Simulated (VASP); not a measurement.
# RbLuO2 (R-3m) in VASP: notebook

The runs below take RbLuO2 through single point, with PBEsol.

Program: VASP 6.6.1. These are calculated values, not measurements. Logs are shortened: lines on timing, memory, paths and dates and some standing lists are left out, and cuts for length are marked.

**1. The cell of the first run**

The structure is trigonal, space group R-3m (No. 166). The conventional cell has a = 3.332 Å, b = 3.332 Å, c = 19.150 Å, α = 90.00°, β = 90.00°, γ = 120.00°. Within 3.8 Å of Rb (site symmetry -3m) lie 6 O at 2.86 Å and 6 Rb at 3.33 Å and 6 Lu at 3.73 Å. Within 2.9 Å of Lu (site symmetry -3m) lie 6 O at 2.21 Å. O (site symmetry 3m) has 3 Lu at 2.21 Å and 3 Rb at 2.86 Å and 3 O at 2.89 Å within 2.9 Å.

**2. Single point, PBEsol (equal xx and yy strain of -2 %)**

Input file INCAR:

```
  ALGO = Normal
  EDIFF = 1E-6
  ENCUT = 520
  GGA = PS
  ISIF = 2
  ISMEAR = -1
  LASPH = T
  LCHARG = F
  LREAL = F
  LWAVE = F
  NBANDS = 31
  NELM = 60
  PREC = Accurate
  SIGMA = 0.03
```

Input file KPOINTS:

```
k-points
0
Gamma
  10 10 10
```

Input file POSCAR:

```
RbLuO2
1.0
    1.6660007696      0.9618659928      6.3833300000
   -1.6660007696      0.9618659928      6.3833300000
    0.0000000000     -1.9237319856      6.3833300000
Rb Lu O
1 1 2
Direct
    0.0000000000      0.0000000000      0.0000000000
    0.5000000000      0.5000000000      0.5000000000
    0.2230000000      0.2230000000      0.2230000000
    0.7770000000      0.7770000000      0.7770000000
```

Potentials or basis: VASP PAW PBE potentials, release 64 (Rb_sv, Lu, O).

Run with:

```sh
$ cat potpaw_PBE.64/Rb_sv/POTCAR potpaw_PBE.64/Lu/POTCAR potpaw_PBE.64/O/POTCAR > POTCAR
$ mpirun -np 1 vasp_std > vasp.out
```

OUTCAR:

```text
EDIFF = 1E-6
   ENCUT = 520
   GGA = PS
   ISIF = 2
   ISMEAR = -1
   LASPH = T
   LREAL = F
   NELM = 60
   PREC = Accurate

 ion  position               nearest neighbor table
   1  0.000  0.000  0.000-   4 2.86   4 2.86   3 2.86   3 2.86   4 2.86   3 2.86   2 3.73   2 3.73
                             2 3.73   2 3.73   2 3.73   2 3.73
   2  0.500  0.500  0.500-   3 2.21   3 2.21   4 2.21   4 2.21   3 2.21   4 2.21   1 3.73   1 3.73
                             1 3.73   1 3.73   1 3.73   1 3.73
   3  0.223  0.223  0.223-   2 2.21   2 2.21   2 2.21   1 2.86   1 2.86   1 2.86
   4  0.777  0.777  0.777-   2 2.21   2 2.21   2 2.21   1 2.86   1 2.86   1 2.86

  LATTYP: Found a trigonal (rhomboedric) cell.
 ALAT       =     6.6669068271
 COS(alpha) =     0.8751088629

  Lattice vectors:

 A1 = (   1.6660007696,   0.9618659928,   6.3833300000)
 A2 = (  -1.6660007696,   0.9618659928,   6.3833300000)
 A3 = (   0.0000000000,  -1.9237319856,   6.3833300000)

Analysis of symmetry for initial positions (statically):
=====================================================================
 Subroutine PRICEL returns:
 Original cell was already a primitive cell.

 Routine SETGRP: Setting up the symmetry group for a
 trigonal (rhombohedral) supercell.

 Subroutine GETGRP returns: Found 12 space group operations
 (whereof 12 operations were pure point group operations)
 out of a pool of 12 trial point group operations.

The static configuration has the point symmetry D_3d.

Analysis of symmetry for dynamics (positions and initial velocities):
=====================================================================
 Subroutine PRICEL returns:
 Original cell was already a primitive cell.

 Routine SETGRP: Setting up the symmetry group for a
 trigonal (rhombohedral) supercell.

 Subroutine GETGRP returns: Found 12 space group operations
 (whereof 12 operations were pure point group operations)
 out of a pool of 12 trial point group operations.

The dynamic configuration has the point symmetry D_3d.

 Subroutine INISYM returns: Found 12 space group operations
 (whereof 12 operations are pure point group operations),
 and found     1 'primitive' translations

----------------------------------------------------------------------------------------

                                     Primitive cell

  volume of cell :      61.3745

  direct lattice vectors                    reciprocal lattice vectors
     1.666000770  0.961865993  6.383330000     0.300119909  0.173274310  0.052219348
    -1.666000770  0.961865993  6.383330000    -0.300119909  0.173274310  0.052219348
     0.000000000 -1.923731986  6.383330000     0.000000000 -0.346548621  0.052219348

  length of vectors
     6.666906827  6.666906827  6.666906827     0.350460849  0.350460849  0.350460849

  position of ions in fractional coordinates (direct lattice)
     0.000000000  0.000000000  0.000000000
     0.500000000  0.500000000  0.500000000
     0.223000000  0.223000000  0.223000000
     0.777000000  0.777000000  0.777000000

  ion indices of the primitive-cell ions
   primitive index   ion index
                 1           1
                 2           2
                 3           3
                 4           4

----------------------------------------------------------------------------------------

 KPOINTS: k-points

Automatic generation of k-mesh.
 Grid dimensions read from file:
 generate k-points for:   10   10   10

 Generating k-lattice:

  Cartesian coordinates                     Fractional coordinates (reciprocal lattice)
     0.030011991  0.017327431  0.005221935     0.100000000 -0.000000000  0.000000000
    -0.030011991  0.017327431  0.005221935    -0.000000000  0.100000000  0.000000000
     0.000000000 -0.034654862  0.005221935     0.000000000  0.000000000  0.100000000

  Length of vectors
     0.035046085  0.035046085  0.035046085

  Shift w.r.t. Gamma in fractional coordinates (k-lattice)
     0.000000000  0.000000000  0.000000000

 Subroutine IBZKPT returns following result:
 ===========================================

 Found    116 irreducible k-points:

 Following reciprocal coordinates:
            Coordinates               Weight
  0.000000  0.000000  0.000000      1.000000
  0.100000 -0.000000 -0.000000      6.000000
  0.200000 -0.000000 -0.000000      6.000000
  0.300000  0.000000  0.000000      6.000000
  0.400000 -0.000000 -0.000000      6.000000
  0.500000  0.000000 -0.000000      3.000000
[... 16 lines left out ...]
  0.300000  0.300000  0.000000      6.000000
  0.400000  0.300000  0.000000     12.000000
 [... further k-points ...]
   k-points           NKPTS =    116   k-points in BZ     NKDIM =    116   number of bands    NBANDS=     31
   number of dos      NEDOS =    301   number of ions     NIONS =      4
   total plane-waves  NPLWV = 125000
   dimension x,y,z NGX =    50 NGY =   50 NGZ =   50
   dimension x,y,z NGXF=   100 NGYF=  100 NGZF=  100
   ions per type =               1   1   2
   NGX,Y,Z   is equivalent  to a cutoff of  12.47, 12.47, 12.47 a.u.
   NGXF,Y,Z  is equivalent  to a cutoff of  24.94, 24.94, 24.94 a.u.
 SYSTEM =  unknown system
   PREC   = accura    normal or accurate (medium, high low for compatibility)
   ISTART =      0    job   : 0-new  1-cont  2-samecut
   ICHARG =      2    charge: 1-file 2-atom 10-const
   ISPIN  =      1    spin polarized calculation?
   LNONCOLLINEAR =      F non collinear calculations
   LSORBIT =      F    spin-orbit coupling
   LASPH  =      T    aspherical Exc in radial PAW
   ENCUT  =  520.0 eV  38.22 Ry    6.18 a.u.  12.40 12.40 12.40*2*pi/ulx,y,z
   NELM   =     60;   NELMIN=  2; NELMDL= -5     # of ELM steps
   EDIFF  = 0.1E-05   stopping-criterion for ELM
   LREAL  =      F    real-space projection
   EDIFFG = 0.1E-04   stopping-criterion for IOM
   NSW    =      0    number of steps for IOM
   IBRION =     -1    ionic relax: 0-MD 1-quasi-New 2-CG
   NFREE  =      0    steps in history (QN), initial steepest desc. (CG)
   ISIF   =      2    stress and relaxation
   ISYM   =      2    0-nonsym 1-usesym 2-fastsym
   POTIM  = 0.5000    time-step for ionic-motion
   TEBEG  =    0.0;   TEEND  =   0.0 temperature during run
   PSTRESS=    0.0 pullay stress
   NELECT =      46.0000    total number of electrons
   NUPDOWN=      -1.0000    fix difference up-down
   EMIN   =  10.00;   EMAX   =-10.00  energy-range for DOS
   EFERMI =   0.00;   METHOD = LEGACY
   ISMEAR =    -1;   SIGMA  =   0.03  broadening in eV -4-tet -1-fermi 0-gaus
   EFERMI_NEDOS =   21; number of points for ismear=-14 and -15
   IALGO  =     38    algorithm
   IMIX   =      4    mixing-type and parameters
     AMIX     =   0.40;   BMIX     =  1.00
     AMIX_MAG =   1.60;   BMIX_MAG =  1.00
  volume/ion in A,a.u.               =      15.34       103.54
  Fermi-wavevector in a.u.,A,eV,Ry     =   1.487070  2.810154 30.087603  2.211376
  Thomas-Fermi vector in A             =   2.600277
   LORBIT       =      0    0 simple, 1 ext, 2 COOP (PROOUT), +10 PAW based schemes
   GGA     = PS    functional components
   LHFCALC =     F    Hartree Fock is set to
   AEXX    =    0.0000 exact exchange contribution
   IVDW    =     0    specifies the selected vdW correction
   LEPSILON=     F    determine dielectric tensor
   LRPA    =     F    only Hartree local field effects (RPA)
 non-spin polarized calculation
  energy-cutoff  :      520.00
  volume of cell :       61.37
 maximum number of plane-waves:      1673
 NGX is ok and might be reduce to    50
   NGX = 25   NGY = 25   NGZ = 25

 number of electron      46.0000011 magnetization

 Free energy of the ion-electron system (eV)
  ---------------------------------------------------
  ext. energy  EPLUGINS =         0.00000000
  ---------------------------------------------------
  free energy    TOTEN  =       -27.25363641 eV

  energy without entropy =      -27.25363641  energy(sigma->0) =      -27.25363641

 E-fermi :   2.5060     XC(G=0): -11.0665

 val. band max:        1.8301878994   @ k =   0.0000   0.0000   0.0000
 cond. band min:       4.7809220455   @ k =   0.5000   0.5000  -0.0000
 fundamental gap:      2.9507341461
 Fermi energy:         2.5059987636

 k-point     1 :       0.0000    0.0000    0.0000
  band No.  band energies     occupation
      1     -51.2329      2.00000
      2     -24.5955      2.00000
      3     -22.4514      2.00000
      4     -21.7457      2.00000
      5     -21.7457      2.00000
      6     -14.8117      2.00000
[... 23 lines left out ...]
     30       9.9758      0.00000
     31      10.3279      0.00000

 k-point     2 :       0.1000   -0.0000   -0.0000
  band No.  band energies     occupation
      1     -51.2290      2.00000
      2     -24.5598      2.00000
      3     -22.4247      2.00000
      4     -21.8549      2.00000
      5     -21.7623      2.00000
      6     -14.6747      2.00000
[... 23 lines left out ...]
     30      10.2841      0.00000
     31      10.8440      0.00000

 k-point     3 :       0.2000   -0.0000   -0.0000
  band No.  band energies     occupation
      1     -51.2189      2.00000
      2     -24.4642      2.00000
      3     -22.3573      2.00000
      4     -22.1187      2.00000
      5     -21.8053      2.00000
      6     -14.3554      2.00000
[... 23 lines left out ...]
     30      10.4949      0.00000
     31      11.2033      0.00000

 k-point     4 :       0.3000    0.0000    0.0000
  band No.  band energies     occupation
      1     -51.2063      2.00000
      2     -24.3417      2.00000
      3     -22.4432      2.00000
      4     -22.2431      2.00000
      5     -21.8578      2.00000
      6     -14.2330      2.00000
[... 635 lines left out ...]
     30      10.3775      0.00000
     31      12.5877      0.00000

 k-point    23 :       0.3000    0.3000    0.0000
  band No.  band energies     occupation
      1     -51.2063      2.00000
      2     -24.3416      2.00000
      3     -22.4424      2.00000
      4     -22.2443      2.00000
      5     -21.8578      2.00000
      6     -14.2554      2.00000
[... 23 lines left out ...]
     30      10.5465      0.00000
     31      12.1834      0.00000

 k-point    24 :       0.4000    0.3000    0.0000
  band No.  band energies     occupation
      1     -51.1993      2.00000
      2     -24.2702      2.00000
      3     -22.5514      2.00000
      4     -22.2041      2.00000
      5     -21.9340      2.00000
      6     -14.2133      2.00000
[... 23 lines left out ...]
     30      10.8852      0.00000
     31      12.2796      0.00000

 [... further k-points ...]

------------------------ aborting loop because EDIFF is reached ----------------------------------------

  FORCE on cell =-STRESS in cart. coord.  units (eV):
  Direction    XX          YY          ZZ          XY          YZ          ZX
  --------------------------------------------------------------------------------------
  -------------------------------------------------------------------------------------
  Total        2.9787892      2.9787892      2.0775218      0.0000000     -0.0000000     -0.0000000
  in kB       77.7610358     77.7610358     54.2335275      0.0000000     -0.0000000     -0.0000000
  external PRESSURE =      69.9185331 kB  Pullay stress =       0.0000000 kB

 VOLUME and BASIS-vectors are now :
 -----------------------------------------------------------------------------
  energy-cutoff  :      520.00
  volume of cell :       61.37
      direct lattice vectors                 reciprocal lattice vectors
     1.666000770  0.961865993  6.383330000     0.300119909  0.173274310  0.052219348
    -1.666000770  0.961865993  6.383330000    -0.300119909  0.173274310  0.052219348
     0.000000000 -1.923731986  6.383330000     0.000000000 -0.346548621  0.052219348

 POSITION                                       TOTAL-FORCE (eV/Angst)
 -----------------------------------------------------------------------------------
      0.00000      0.00000      0.00000         0.000000     -0.000000      0.000000
      0.00000      0.00000      9.57499         0.000000      0.000000      0.000000
      0.00000      0.00000      4.27045         0.000000      0.000000      0.920900
      0.00000      0.00000     14.87954         0.000000     -0.000000     -0.920900
 -----------------------------------------------------------------------------------
    total drift:                                0.000000      0.000000      0.000000

  FREE ENERGIE OF THE ION-ELECTRON SYSTEM (eV)
  ---------------------------------------------------
  free  energy   TOTEN  =       -27.2536364073 eV

  energy  without entropy=      -27.2536364073  energy(sigma->0) =      -27.25363641
```

Run time: 7.8 min. Hardware: 1 thread of Intel Xeon 6975P-C (Granite Rapids), shared host; peak memory 0.52 GiB.

Results:

| Property | Result |
| --- | --- |
| Free energy | -27.2536 eV |
| Pressure | 7.0 GPa |
| Largest force | 0.921 eV/Å |
| Band gap on the k mesh | 2.95 eV (least direct gap 3.29 eV) |

Forces in eV/Å, atoms in the order of the input:
```
Rb   0.000  0.000  0.000
Lu   0.000  0.000  0.000
O    0.000  0.000  0.921
O    0.000  0.000 -0.921
```

Caveat: the cell differs from its parent crystal (equal xx and yy strain of -2 %); the cell stands under pressure; the PAW data sets were made with another functional, which shifts forces and pressure a little; spin-orbit coupling is left out, which moves the levels of the heavy elements. A k mesh can miss the band edges.

(Part 1 of 2 ends here.)
